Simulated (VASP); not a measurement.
# BaAlGe (P1) in VASP: notebook

BaAlGe is run at these levels: PBEsol; tasks: single point.

Program: VASP 6.6.1. These are calculated values, not measurements. Logs are shortened: lines on timing, memory, paths and dates and some standing lists are left out, and cuts for length are marked.

### Step 1. The cell of the first run

The typed cell holds 3 atoms: a = 4.357 Å, b = 4.356 Å, c = 5.191 Å, α = 91.15°, β = 89.77°, γ = 120.23°.

### Step 2. Single point, PBEsol (atoms moved at random and the cell strained at random)

INCAR reads:

```
PREC     = Accurate       # precision mode
ENCUT    = 520            # plane-wave cutoff, eV
EDIFF    = 1E-6           # SCF threshold, eV
ISMEAR   = 0              # smearing method
SIGMA    = 0.1            # smearing width, eV
LREAL    = F              # projectors in reciprocal space
LASPH    = T              # aspherical terms in the spheres
NELM     = 60             # most SCF steps
ALGO     = Fast           # electronic algorithm
ISIF     = 2              # what is computed and relaxed
LWAVE    = F              # write WAVECAR
LCHARG   = T              # write CHGCAR
GGA      = PS             # functional
LELF     = T              # ELF
LVHAR    = T            
NBANDS   = 20             # bands
```

KPOINTS reads:

```
Automatic mesh
0
Gamma
  8 8 6
```

POSCAR reads:

```
BaAlGe
1.0
    4.3565624380     -0.0087235765      0.0086088914
   -2.1858360579      3.7681217009     -0.0434794471
    0.0103398215     -0.0543305631      5.1905193609
Ba Al Ge
1 1 1
Direct
    0.0194266372      0.0276933527     -0.0149817307
    0.6898229246      0.3379382973      0.5152002809
    0.3574131938      0.6960104617      0.5441350097
```

Potentials or basis: VASP PAW PBE potentials, release 64 (Ba_sv, Al, Ge_d).

On the command line:

```sh
$ cat potpaw_PBE.64/Ba_sv/POTCAR potpaw_PBE.64/Al/POTCAR potpaw_PBE.64/Ge_d/POTCAR > POTCAR
$ mpirun -np 1 vasp_std > vasp.out
```

OUTCAR:

```text
PREC = Accurate
   ENCUT = 520
   EDIFF = 1E-6
   ISMEAR = 0
   LREAL = F
   LASPH = T
   NELM = 60
   ISIF = 2
   GGA = PS

 ion  position               nearest neighbor table
   1  0.019  0.028  0.985-   3 3.37   3 3.39   3 3.44   2 3.46   2 3.52   2 3.53   2 3.64   2 3.72
                             3 3.80   2 3.82
   2  0.690  0.338  0.515-   3 2.42   3 2.52   3 2.61   1 3.46   1 3.52   1 3.53   1 3.64   1 3.72
                             1 3.82
   3  0.357  0.696  0.544-   2 2.42   2 2.52   2 2.61   1 3.37   1 3.39   1 3.44   1 3.80

  LATTYP: Found a triclinic cell.
 ALAT       =     4.3564332759
 B/A-ratio  =     0.9965118821
 C/A-ratio  =     1.1915284061
 COS(alpha) =     0.0160997883
 COS(beta)  =     0.0200326153
 COS(gamma) =     0.4982222169

  Lattice vectors:

 A1 = (  -2.1858360579,   3.7681217009,  -0.0434794471)
 A2 = (   2.1707263801,   3.7593981244,  -0.0348705557)
 A3 = (  -0.0103398215,   0.0543305631,  -5.1905193609)

Analysis of symmetry for initial positions (statically):
=====================================================================
 Subroutine PRICEL returns:
 Original cell was already a primitive cell.

 Routine SETGRP: Setting up the symmetry group for a
 triclinic supercell.

 Subroutine GETGRP returns: Found  1 space group operations
 (whereof  1 operations were pure point group operations)
 out of a pool of  2 trial point group operations.

The static configuration has the point symmetry C_1 .

Analysis of symmetry for dynamics (positions and initial velocities):
=====================================================================
 Subroutine PRICEL returns:
 Original cell was already a primitive cell.

 Routine SETGRP: Setting up the symmetry group for a
 triclinic supercell.

 Subroutine GETGRP returns: Found  1 space group operations
 (whereof  1 operations were pure point group operations)
 out of a pool of  2 trial point group operations.

The dynamic configuration has the point symmetry C_1 .

 Subroutine INISYM returns: Found  1 space group operations
 (whereof  1 operations are pure point group operations),
 and found     1 'primitive' translations

----------------------------------------------------------------------------------------

                                     Primitive cell

  volume of cell :      85.0993

  direct lattice vectors                    reciprocal lattice vectors
     4.356562438 -0.008723576  0.008608891     0.229803875  0.133316916  0.000937681
    -2.185836058  3.768121701 -0.043479447     0.000526587  0.265721757  0.002780332
     0.010339822 -0.054330563  5.190519361    -0.000376737  0.002004756  0.192680683

  length of vectors
     4.356579678  4.356433276  5.190813998     0.265676683  0.265736824  0.192691480

  position of ions in fractional coordinates (direct lattice)
     0.019426637  0.027693353  0.985018269
     0.689822925  0.337938297  0.515200281
     0.357413194  0.696010462  0.544135010

  ion indices of the primitive-cell ions
   primitive index   ion index
                 1           1
                 2           2
                 3           3

----------------------------------------------------------------------------------------

 KPOINTS: Automatic mesh

Automatic generation of k-mesh.
 Grid dimensions read from file:
 generate k-points for:    8    8    6

 Generating k-lattice:

  Cartesian coordinates                     Fractional coordinates (reciprocal lattice)
     0.028725484  0.016664615  0.000117210     0.125000000  0.000000000  0.000000000
     0.000065823  0.033215220  0.000347542    -0.000000000  0.125000000  0.000000000
    -0.000062790  0.000334126  0.032113447    -0.000000000  0.000000000  0.166666667

  Length of vectors
     0.033209585  0.033217103  0.032115247

  Shift w.r.t. Gamma in fractional coordinates (k-lattice)
     0.000000000  0.000000000  0.000000000

 Subroutine IBZKPT returns following result:
 ===========================================

 Found    196 irreducible k-points:

 Following reciprocal coordinates:
            Coordinates               Weight
  0.000000  0.000000  0.000000      1.000000
  0.125000  0.000000 -0.000000      2.000000
  0.250000  0.000000 -0.000000      2.000000
  0.375000  0.000000 -0.000000      2.000000
  0.500000  0.000000 -0.000000      1.000000
  0.000000  0.125000  0.000000      2.000000
[... 16 lines left out ...]
  0.125000  0.375000  0.000000      2.000000
  0.250000  0.375000  0.000000      2.000000
 [... further k-points ...]
   k-points           NKPTS =    196   k-points in BZ     NKDIM =    196   number of bands    NBANDS=     20
   number of dos      NEDOS =    301   number of ions     NIONS =      3
   total plane-waves  NPLWV =  40960
   dimension x,y,z NGX =    32 NGY =   32 NGZ =   40
   dimension x,y,z NGXF=    64 NGYF=   64 NGZF=   80
   ions per type =               1   1   1
   NGX,Y,Z   is equivalent  to a cutoff of  12.21, 12.21, 12.81 a.u.
   NGXF,Y,Z  is equivalent  to a cutoff of  24.42, 24.42, 25.62 a.u.
 SYSTEM =  unknown system
   PREC   = accura    normal or accurate (medium, high low for compatibility)
   ISTART =      0    job   : 0-new  1-cont  2-samecut
   ICHARG =      2    charge: 1-file 2-atom 10-const
   ISPIN  =      1    spin polarized calculation?
   LNONCOLLINEAR =      F non collinear calculations
   LSORBIT =      F    spin-orbit coupling
   LASPH  =      T    aspherical Exc in radial PAW
   ENCUT  =  520.0 eV  38.22 Ry    6.18 a.u.   8.10  8.10  9.65*2*pi/ulx,y,z
   NELM   =     60;   NELMIN=  2; NELMDL= -5     # of ELM steps
   EDIFF  = 0.1E-05   stopping-criterion for ELM
   LREAL  =      F    real-space projection
   EDIFFG = 0.1E-04   stopping-criterion for IOM
   NSW    =      0    number of steps for IOM
   IBRION =     -1    ionic relax: 0-MD 1-quasi-New 2-CG
   NFREE  =      0    steps in history (QN), initial steepest desc. (CG)
   ISIF   =      2    stress and relaxation
   ISYM   =      2    0-nonsym 1-usesym 2-fastsym
   POTIM  = 0.5000    time-step for ionic-motion
   TEBEG  =    0.0;   TEEND  =   0.0 temperature during run
   PSTRESS=    0.0 pullay stress
   NELECT =      27.0000    total number of electrons
   NUPDOWN=      -1.0000    fix difference up-down
   EMIN   =  10.00;   EMAX   =-10.00  energy-range for DOS
   EFERMI =   0.00;   METHOD = LEGACY
   ISMEAR =     0;   SIGMA  =   0.10  broadening in eV -4-tet -1-fermi 0-gaus
   EFERMI_NEDOS =   21; number of points for ismear=-14 and -15
   IALGO  =     68    algorithm
   IMIX   =      4    mixing-type and parameters
     AMIX     =   0.40;   BMIX     =  1.00
     AMIX_MAG =   1.60;   BMIX_MAG =  1.00
  volume/ion in A,a.u.               =      28.37       191.43
  Fermi-wavevector in a.u.,A,eV,Ry     =   1.116574  2.110019 16.962888  1.246737
  Thomas-Fermi vector in A             =   2.253189
   LORBIT       =      0    0 simple, 1 ext, 2 COOP (PROOUT), +10 PAW based schemes
   GGA     = PS    functional components
   LHFCALC =     F    Hartree Fock is set to
   AEXX    =    0.0000 exact exchange contribution
   IVDW    =     0    specifies the selected vdW correction
   LEPSILON=     F    determine dielectric tensor
   LRPA    =     F    only Hartree local field effects (RPA)
 non-spin polarized calculation
 RMM-DIIS sequential band-by-band and
 Gauss-broadening in eV      SIGMA  =   0.10
  energy-cutoff  :      520.00
  volume of cell :       85.10
 maximum number of plane-waves:      2308
   NGX = 17   NGY = 17   NGZ = 19

 number of electron      26.9999996 magnetization

 Free energy of the ion-electron system (eV)
  ---------------------------------------------------
  ext. energy  EPLUGINS =         0.00000000
  ---------------------------------------------------
  free energy    TOTEN  =       -12.50226250 eV

  energy without entropy =      -12.49378636  energy(sigma->0) =      -12.49802443

 E-fermi :   3.9873     XC(G=0):  -9.3678

 val. band max:        3.9858425042   @ k =  -0.1250   0.3750   0.5000
 cond. band min:       3.9893882891   @ k =  -0.3750   0.2500   0.5000
 fundamental gap:      0.0035457849
 Fermi energy:         3.9873203406

 k-point     1 :       0.0000    0.0000    0.0000
  band No.  band energies     occupation
      1     -23.8395      2.00000
      2     -20.1674      2.00000
      3     -20.1634      2.00000
      4     -20.1403      2.00000
      5     -20.1350      2.00000
      6     -20.1331      2.00000
[... 12 lines left out ...]
     19       7.9117      0.00000
     20       8.0062      0.00000

 k-point     2 :       0.1250    0.0000   -0.0000
  band No.  band energies     occupation
      1     -23.8333      2.00000
      2     -20.1671      2.00000
      3     -20.1633      2.00000
      4     -20.1400      2.00000
      5     -20.1351      2.00000
      6     -20.1332      2.00000
[... 12 lines left out ...]
     19       7.7892      0.00000
     20       7.8686      0.00000

 k-point     3 :       0.2500    0.0000   -0.0000
  band No.  band energies     occupation
      1     -23.8181      2.00000
      2     -20.1667      2.00000
      3     -20.1628      2.00000
      4     -20.1393      2.00000
      5     -20.1353      2.00000
      6     -20.1335      2.00000
[... 12 lines left out ...]
     19       7.6202      0.00000
     20       8.1616      0.00000

 k-point     4 :       0.3750    0.0000   -0.0000
  band No.  band energies     occupation
      1     -23.8029      2.00000
      2     -20.1664      2.00000
      3     -20.1621      2.00000
      4     -20.1386      2.00000
      5     -20.1355      2.00000
      6     -20.1337      2.00000
[... 12 lines left out ...]
     19       8.5312      0.00000
     20       9.7473      0.00000

 k-point     5 :       0.5000    0.0000   -0.0000
  band No.  band energies     occupation
      1     -23.7966      2.00000
      2     -20.1663      2.00000
      3     -20.1618      2.00000
      4     -20.1383      2.00000
      5     -20.1357      2.00000
      6     -20.1338      2.00000
[... 12 lines left out ...]
     19       9.2098      0.00000
     20       9.5813      0.00000

 k-point     6 :       0.0000    0.1250    0.0000
  band No.  band energies     occupation
      1     -23.8333      2.00000
      2     -20.1673      2.00000
      3     -20.1630      2.00000
      4     -20.1401      2.00000
      5     -20.1351      2.00000
      6     -20.1332      2.00000
[... 12 lines left out ...]
     19       7.7127      0.00000
     20       7.9446      0.00000

 k-point     7 :       0.1250    0.1250    0.0000
  band No.  band energies     occupation
      1     -23.8225      2.00000
      2     -20.1671      2.00000
      3     -20.1624      2.00000
      4     -20.1397      2.00000
      5     -20.1354      2.00000
      6     -20.1333      2.00000
[... 12 lines left out ...]
     19       8.0543      0.00000
     20       8.2185      0.00000
[... 277 lines left out ...]
 k-point    20 :      -0.2500    0.2500    0.0000
  band No.  band energies     occupation
      1     -23.8185      2.00000
      2     -20.1668      2.00000
      3     -20.1629      2.00000
      4     -20.1391      2.00000
      5     -20.1352      2.00000
      6     -20.1335      2.00000
[... 12 lines left out ...]
     19       7.6820      0.00000
     20       8.1701      0.00000

 k-point    21 :      -0.1250    0.2500   -0.0000
  band No.  band energies     occupation
      1     -23.8228      2.00000
      2     -20.1671      2.00000
      3     -20.1625      2.00000
      4     -20.1396      2.00000
      5     -20.1353      2.00000
      6     -20.1333      2.00000
[... 12 lines left out ...]
     19       8.0596      0.00000
     20       8.3056      0.00000

 k-point    22 :       0.0000    0.3750    0.0000
  band No.  band energies     occupation
      1     -23.8030      2.00000
      2     -20.1671      2.00000
      3     -20.1608      2.00000
      4     -20.1391      2.00000
      5     -20.1359      2.00000
      6     -20.1334      2.00000
[... 12 lines left out ...]
     19       8.4953      0.00000
     20       9.6358      0.00000

 k-point    23 :       0.1250    0.3750    0.0000
  band No.  band energies     occupation
      1     -23.7967      2.00000
      2     -20.1669      2.00000
      3     -20.1606      2.00000
      4     -20.1388      2.00000
      5     -20.1360      2.00000
      6     -20.1335      2.00000
[... 12 lines left out ...]
     19       9.2267      0.00000
     20       9.6059      0.00000

 k-point    24 :       0.2500    0.3750    0.0000
  band No.  band energies     occupation
      1     -23.7924      2.00000
      2     -20.1663      2.00000
      3     -20.1611      2.00000
      4     -20.1384      2.00000
      5     -20.1359      2.00000
      6     -20.1337      2.00000
[... 12 lines left out ...]
     19       9.1807      0.00000
     20      10.4090      0.00000

 [... further k-points ...]
[... 5 lines left out ...]
  --------------------------------------------------------------------------------------
  -------------------------------------------------------------------------------------
  Total       -0.4755486      0.4258250     -0.3441432      0.2200928      0.1946127      0.0472941
  in kB       -8.9532256      8.0170721     -6.4792363      4.1437212      3.6640030      0.8904133
  external PRESSURE =      -2.4717966 kB  Pullay stress =       0.0000000 kB

 VOLUME and BASIS-vectors are now :
 -----------------------------------------------------------------------------
  energy-cutoff  :      520.00
  volume of cell :       85.10
      direct lattice vectors                 reciprocal lattice vectors
     4.356562438 -0.008723576  0.008608891     0.229803875  0.133316916  0.000937681
    -2.185836058  3.768121701 -0.043479447     0.000526587  0.265721757  0.002780332
     0.010339822 -0.054330563  5.190519361    -0.000376737  0.002004756  0.192680683

 POSITION                                       TOTAL-FORCE (eV/Angst)
 -----------------------------------------------------------------------------------
      0.03429      0.05067      5.11172         0.103591     -0.039047      0.709505
      2.27191      1.23938      2.66540        -0.387827      0.821036     -0.357712
      0.04135      2.58997      2.79716         0.284237     -0.781989     -0.351793
 -----------------------------------------------------------------------------------
    total drift:                               -0.000131     -0.000749      0.000042

  FREE ENERGIE OF THE ION-ELECTRON SYSTEM (eV)
  ---------------------------------------------------
  free  energy   TOTEN  =       -12.5022625048 eV

  energy  without entropy=      -12.4937863621  energy(sigma->0) =      -12.49802443
```

Run time: 4.7 min. Hardware: 1 thread of Intel Xeon 6975P-C (Granite Rapids), shared host; peak memory 0.48 GiB.

Results:

```yaml
Free_energy: -12.5023 eV
Pressure: -0.2 GPa
Largest_force: 0.976 eV/Å
```

Forces on the atoms (eV/Å):
```
Ba   0.104 -0.039  0.710
Al  -0.388  0.821 -0.358
Ge   0.284 -0.782 -0.352
```

Stress tensor (GPa, compression positive):
```
-0.90  0.41  0.09
 0.41  0.80  0.37
 0.09  0.37 -0.65
```

Levels at points of the mesh, in eV from the Fermi level:
| k point | band 12 | band 13 | band 14 | band 15 | band 16 | band 17 |
| --- | --- | --- | --- | --- | --- | --- |
| (0.00, 0.00, 0.00) | -1.38 | -0.98 | -0.57 | 0.47 | 2.45 | 2.86 |
| (0.50, 0.00, 0.00) | -1.88 | -1.73 | -0.59 | 1.37 | 2.22 | 2.84 |
| (0.00, 0.50, 0.00) | -1.80 | -1.64 | -0.49 | 1.24 | 2.20 | 2.78 |
| (0.50, 0.50, 0.00) | -1.97 | -1.81 | -0.63 | 1.49 | 2.26 | 2.88 |
| (0.00, 0.00, 0.50) | -1.14 | -0.69 | 0.50 | 1.31 | 1.71 | 2.18 |
| (0.50, 0.00, 0.50) | -2.33 | -1.46 | -0.54 | 0.95 | 3.22 | 4.01 |
| (0.00, 0.50, 0.50) | -2.28 | -1.55 | -0.48 | 1.12 | 3.18 | 4.08 |
| (0.50, 0.50, 0.50) | -2.40 | -1.43 | -0.56 | 0.88 | 3.22 | 3.99 |

Caveat: the cell differs from its parent crystal (atoms moved at random and the cell strained at random); the PAW data sets were made with another functional, which shifts forces and pressure a little; spin-orbit coupling is left out, which moves the levels of the heavy elements.

(Part 1 of 2 ends here.)
